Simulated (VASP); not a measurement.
# CsYZnTe3 (Cmcm) in VASP: single point with r2SCAN

Aim: the single point of CsYZnTe3 with r2SCAN.

Program: VASP 6.6.1. These are calculated values, not measurements. Logs are shortened: lines on timing, memory, paths and dates and some standing lists are left out, and cuts for length are marked.

## 1. The cell of the first run

The structure is orthorhombic, space group Cmcm (No. 63). Conventional cell: a = 4.421 Å, b = 17.084 Å, c = 11.725 Å, α = 90.00°, β = 90.00°, γ = 90.00°. Cs (site symmetry m2m) has 9 Te at 3.89 to 5.34 Å and 3 Zn at 4.31 to 4.84 Å and 2 Cs at 4.42 Å and 6 Y at 5.25 to 5.57 Å within 5.6 Å. Y (site symmetry 2/m) has 6 Te at 3.09 Å and 4 Zn at 3.73 Å within 4.1 Å. Zn (site symmetry m2m) has 4 Te at 2.64 to 2.75 Å within 3.5 Å. Within 3.5 Å of Te (site symmetry m) lie 1 Zn at 2.64 Å and 2 Y at 3.09 Å. Te (site symmetry m2m) has 2 Zn at 2.75 Å and 2 Y at 3.09 Å within 3.6 Å.

## 2. Single point, r2SCAN

Input file POSCAR:

```
CsYZnTe3
1.0
    2.2106846083     -8.5422419414      0.0000000000
    2.2106846083      8.5422419414      0.0000000000
    0.0000000000      0.0000000000     11.7249007031
Cs Y Zn Te
2 2 2 6
Direct
    0.2548112326      0.7451887674      0.2500000000
    0.7451887674      0.2548112326      0.7500000000
    0.0000000000      0.0000000000      0.0000000000
    0.0000000000      0.0000000000      0.5000000000
    0.5380423189      0.4619576811      0.2500000000
    0.4619576811      0.5380423189      0.7500000000
    0.6198209429      0.3801790571      0.0591503074
    0.3801790571      0.6198209429      0.5591503074
    0.3801790571      0.6198209429      0.9408496926
    0.6198209429      0.3801790571      0.4408496926
    0.9419714853      0.0580285147      0.2500000000
    0.0580285147      0.9419714853      0.7500000000
```

Input file INCAR.step1:

```
PREC = Accurate
ENCUT = 550
ISMEAR = -1
SIGMA = 0.02
LREAL = False
LASPH = True
NELM = 120
NBANDS = 62
GGA = PE
ALGO = Normal
EDIFF = 1E-5
LWAVE = True
LCHARG = False
GGA_COMPAT = False
KPAR = 4
```

Input file INCAR.step2:

```
PREC = Accurate
ENCUT = 550
EDIFF = 1E-6
ISMEAR = -1
SIGMA = 0.02
LREAL = False
LASPH = True
NELM = 120
ALGO = Normal
ISIF = 2
LWAVE = False
LCHARG = False
METAGGA = R2SCAN
LMIXTAU = True
NBANDS = 62
ISTART = 1
GGA_COMPAT = False
KPAR = 4
```

Input file KPOINTS:

```
regular mesh
0
Gamma
  6 6 2
```

Potentials or basis: VASP PAW PBE potentials, release 64 (Cs_sv, Y_sv, Zn, Te).

Launch:

```console
$ cat potpaw_PBE.64/Cs_sv/POTCAR potpaw_PBE.64/Y_sv/POTCAR potpaw_PBE.64/Zn/POTCAR potpaw_PBE.64/Te/POTCAR > POTCAR
$ cp INCAR.step1 INCAR
$ mpirun -np 4 vasp_std > vasp.out
$ cp INCAR.step2 INCAR
$ mpirun -np 4 vasp_std > vasp.out
```

OUTCAR:

```text
PREC = Accurate
   ENCUT = 550
   EDIFF = 1E-6
   ISMEAR = -1
   LREAL = False
   LASPH = True
   NELM = 120
   ISIF = 2
   METAGGA = R2SCAN
   ISTART = 1

 ion  position               nearest neighbor table
   1  0.255  0.745  0.250-
   2  0.745  0.255  0.750-
   3  0.000  0.000  0.000-   7 3.09   9 3.09   7 3.09   9 3.09  11 3.09  12 3.09
   4  0.000  0.000  0.500-  10 3.09   8 3.09  10 3.09   8 3.09  11 3.09  12 3.09
   5  0.538  0.462  0.250-   7 2.64  10 2.64  11 2.75  11 2.75
   6  0.462  0.538  0.750-   8 2.64   9 2.64  12 2.75  12 2.75
   7  0.620  0.380  0.059-   5 2.64   3 3.09   3 3.09
   8  0.380  0.620  0.559-   6 2.64   4 3.09   4 3.09
   9  0.380  0.620  0.941-   6 2.64   3 3.09   3 3.09
  10  0.620  0.380  0.441-   5 2.64   4 3.09   4 3.09
  11  0.942  0.058  0.250-   5 2.75   5 2.75   4 3.09   3 3.09
  12  0.058  0.942  0.750-   6 2.75   6 2.75   4 3.09   3 3.09

  LATTYP: Found a base centered orthorhombic cell.
 ALAT       =     4.4213692166
 B/A-ratio  =     3.8640708445
 C/A-ratio  =     2.6518709768

  Lattice vectors:

 A1 = (   2.2106846083,  -8.5422419414,   0.0000000000)
 A2 = (   2.2106846083,   8.5422419414,   0.0000000000)
 A3 = (   0.0000000000,   0.0000000000,  11.7249007031)

Analysis of symmetry for initial positions (statically):
=====================================================================
 Subroutine PRICEL returns:
 Original cell was already a primitive cell.

 Routine SETGRP: Setting up the symmetry group for a
 base centered orthorhombic supercell.

 Subroutine GETGRP returns: Found  8 space group operations
 (whereof  4 operations were pure point group operations)
 out of a pool of  8 trial point group operations.

The static configuration has the point symmetry C_2h.
 The point group associated with its full space group is D_2h.

Analysis of symmetry for dynamics (positions and initial velocities):
=====================================================================
 Subroutine PRICEL returns:
 Original cell was already a primitive cell.

 Routine SETGRP: Setting up the symmetry group for a
 base centered orthorhombic supercell.

 Subroutine GETGRP returns: Found  8 space group operations
 (whereof  4 operations were pure point group operations)
 out of a pool of  8 trial point group operations.

The dynamic configuration has the point symmetry C_2h.
 The point group associated with its full space group is D_2h.

 Subroutine INISYM returns: Found  8 space group operations
[... 129 lines left out ...]
   NUPDOWN=      -1.0000    fix difference up-down
   EMIN   =  10.00;   EMAX   =-10.00  energy-range for DOS
   EFERMI =   0.00;   METHOD = LEGACY
   ISMEAR =    -1;   SIGMA  =   0.02  broadening in eV -4-tet -1-fermi 0-gaus
   EFERMI_NEDOS =   21; number of points for ismear=-14 and -15
   IALGO  =     38    algorithm
   IMIX   =      4    mixing-type and parameters
     AMIX     =   0.40;   BMIX     =  1.00
     AMIX_MAG =   1.60;   BMIX_MAG =  1.00
  volume/ion in A,a.u.               =      36.90       249.03
  Fermi-wavevector in a.u.,A,eV,Ry     =   0.996924  1.883914 13.522262  0.993858
  Thomas-Fermi vector in A             =   2.129046
   LORBIT       =      0    0 simple, 1 ext, 2 COOP (PROOUT), +10 PAW based schemes
   METAGGA = R2SCAN    functional components
   LHFCALC =     F    Hartree Fock is set to
   AEXX    =    0.0000 exact exchange contribution
   IVDW    =     0    specifies the selected vdW correction
   LEPSILON=     F    determine dielectric tensor
   LRPA    =     F    only Hartree local field effects (RPA)
 non-spin polarized calculation
  energy-cutoff  :      550.00
  volume of cell :      442.83
 maximum number of plane-waves:     13020
 NGX is ok and might be reduce to    70
   NGX = 33   NGY = 33   NGZ = 45

 number of electron      99.9999987 magnetization

 Free energy of the ion-electron system (eV)
  ---------------------------------------------------
  ext. energy  EPLUGINS =         0.00000000
  ---------------------------------------------------
  free energy    TOTEN  =      -276.81712833 eV

  energy without entropy =     -276.81712833  energy(sigma->0) =     -276.81712833

 E-fermi :   2.9969     XC(G=0):  -8.8021

 val. band max:        2.5917559407   @ k =   0.0000   0.0000   0.0000
 cond. band min:       4.3978486596   @ k =   0.0000   0.0000   0.0000
 fundamental gap:      1.8060927189
 Fermi energy:         2.9968857780

 k-point     1 :       0.0000    0.0000    0.0000
  band No.  band energies     occupation
      1     -41.6684      2.00000
      2     -41.6684      2.00000
      3     -21.0398      2.00000
      4     -21.0332      2.00000
      5     -20.9565      2.00000
      6     -20.9564      2.00000
[... 1549 lines left out ...]
     61       6.9282      0.00000
     62       6.9300      0.00000

 [... further k-points ...]

------------------------ aborting loop because EDIFF is reached ----------------------------------------

  FORCE on cell =-STRESS in cart. coord.  units (eV):
  Direction    XX          YY          ZZ          XY          YZ          ZX
  --------------------------------------------------------------------------------------
  -------------------------------------------------------------------------------------
  Total        0.1292298      0.1835186      0.1461432      0.0000000     -0.0000000      0.0000000
  in kB        0.4675581      0.6639767      0.5287512      0.0000000     -0.0000000      0.0000000
  external PRESSURE =       0.5534287 kB  Pullay stress =       0.0000000 kB

 VOLUME and BASIS-vectors are now :
 -----------------------------------------------------------------------------
  energy-cutoff  :      550.00
  volume of cell :      442.83
      direct lattice vectors                 reciprocal lattice vectors
     2.210684608 -8.542241941  0.000000000     0.226174280 -0.058532643  0.000000000
     2.210684608  8.542241941  0.000000000     0.226174280  0.058532643  0.000000000
     0.000000000  0.000000000 11.724900703     0.000000000  0.000000000  0.085288569

 POSITION                                       TOTAL-FORCE (eV/Angst)
 -----------------------------------------------------------------------------------
      2.21068      4.18892      2.93123         0.000000     -0.001757      0.000000
      2.21068     -4.18892      8.79368         0.000000      0.001757      0.000000
      0.00000      0.00000      0.00000        -0.000000      0.000000      0.000000
      0.00000      0.00000      5.86245         0.000000      0.000000      0.000000
      2.21068     -0.64993      2.93123         0.000000      0.007408      0.000000
      2.21068      0.64993      8.79368         0.000000     -0.007408      0.000000
      2.21068     -2.04708      0.69353         0.000000     -0.006503     -0.013378
      2.21068      2.04708      6.55598         0.000000      0.006503     -0.013378
      2.21068      2.04708     11.03137         0.000000      0.006503      0.013378
      2.21068     -2.04708      5.16892         0.000000     -0.006503      0.013378
      2.21068     -7.55085      2.93123         0.000000      0.011064     -0.000000
      2.21068      7.55085      8.79368         0.000000     -0.011064      0.000000
 -----------------------------------------------------------------------------------
    total drift:                               -0.000000      0.000000     -0.000000

  FREE ENERGIE OF THE ION-ELECTRON SYSTEM (eV)
  ---------------------------------------------------
  free  energy   TOTEN  =      -276.8171283301 eV

  energy  without entropy=     -276.8171283301  energy(sigma->0) =     -276.81712833
```

OUTCAR.step1:

```text
PREC = Accurate
   ENCUT = 550
   ISMEAR = -1
   LREAL = False
   LASPH = True
   NELM = 120
[... 1825 lines left out ...]
      2.21068     -2.04708      5.16892        -0.000000     -0.089649      0.108154
      2.21068     -7.55085      2.93123        -0.000000      0.142843      0.000000
      2.21068      7.55085      8.79368        -0.000000     -0.142843      0.000000
 -----------------------------------------------------------------------------------
    total drift:                               -0.000000      0.000000     -0.000000

  FREE ENERGIE OF THE ION-ELECTRON SYSTEM (eV)
  ---------------------------------------------------
  free  energy   TOTEN  =       -49.0281481739 eV

  energy  without entropy=      -49.0281481739  energy(sigma->0) =      -49.02814817
```

OSZICAR.step1:

```text
N       E                     dE             d eps       ncg     rms          rms(c)
DAV:   1     0.719574122142E+03    0.71957E+03   -0.42313E+04  3224   0.151E+03
DAV:   2     0.351658915241E+02   -0.68441E+03   -0.66057E+03  3712   0.330E+02
DAV:   3    -0.474237970356E+02   -0.82590E+02   -0.82063E+02  4074   0.112E+02
DAV:   4    -0.514261507201E+02   -0.40024E+01   -0.39877E+01  4832   0.231E+01
DAV:   5    -0.515914032908E+02   -0.16525E+00   -0.16516E+00  4952   0.361E+00    0.348E+01
DAV:   6    -0.491803733300E+02    0.24110E+01   -0.61845E+00  4200   0.200E+01    0.263E+01
DAV:   7    -0.493187822118E+02   -0.13841E+00   -0.70715E+00  4328   0.922E+00    0.628E+00
DAV:   8    -0.490428095743E+02    0.27597E+00   -0.11939E+00  4050   0.440E+00    0.289E+00
DAV:   9    -0.490266290762E+02    0.16180E-01   -0.24969E-01  4376   0.163E+00    0.100E+00
DAV:  10    -0.490273204290E+02   -0.69135E-03   -0.14533E-02  4476   0.532E-01    0.352E-01
DAV:  11    -0.490278997989E+02   -0.57937E-03   -0.13005E-03  4288   0.147E-01    0.235E-01
DAV:  12    -0.490281402554E+02   -0.24046E-03   -0.64846E-04  4362   0.972E-02    0.105E-01
DAV:  13    -0.490281481739E+02   -0.79185E-05   -0.79767E-05  3712   0.294E-02
   1 F= -.49028148E+02 E0= -.49028148E+02  d E =-.414996E-11
```

Run time: 23 min. Hardware: 4 MPI ranks of AMD EPYC 9R45 (Zen 5), shared host; peak memory 1.5 GiB.

Results:

* Free energy: -276.8171 eV
* Pressure: 0.1 GPa
* Largest force: 0.015 eV/Å
* Band gap on the k mesh: 1.81 eV

Forces on the atoms (eV/Å):
```
Cs   0.000 -0.002  0.000
Cs   0.000  0.002  0.000
Y    0.000  0.000  0.000
Y    0.000  0.000  0.000
Zn   0.000  0.007  0.000
Zn   0.000 -0.007  0.000
Te   0.000 -0.007 -0.013
Te   0.000  0.007 -0.013
Te   0.000  0.007  0.013
Te   0.000 -0.007  0.013
Te   0.000  0.011  0.000
Te   0.000 -0.011  0.000
```

Levels at points of the mesh, in eV from the valence-band top:
```tsv
k point	band 47	band 48	band 49	band 50	band 51	band 52	band 53	band 54
(0.00, 0.00, 0.00)	-0.42	-0.33	-0.16	0.00	1.81	2.25	2.44	2.69
(0.50, 0.00, 0.00)	-1.33	-1.33	-0.98	-0.96	2.11	2.53	2.67	2.72
(0.50, 0.50, 0.00)	-0.82	-0.41	-0.21	-0.10	1.84	2.25	2.31	2.52
(0.00, 0.00, 0.50)	-0.45	-0.45	-0.18	-0.18	2.06	2.06	2.65	2.65
(0.50, 0.00, 0.50)	-1.35	-1.35	-0.92	-0.92	2.46	2.46	2.55	2.55
(0.50, 0.50, 0.50)	-0.69	-0.69	-0.27	-0.27	2.03	2.03	2.43	2.43
```

Caveat: the PAW data sets were made with another functional, which shifts forces and pressure a little; spin-orbit coupling is left out, which moves the levels of the heavy elements. A k mesh can miss the band edges.
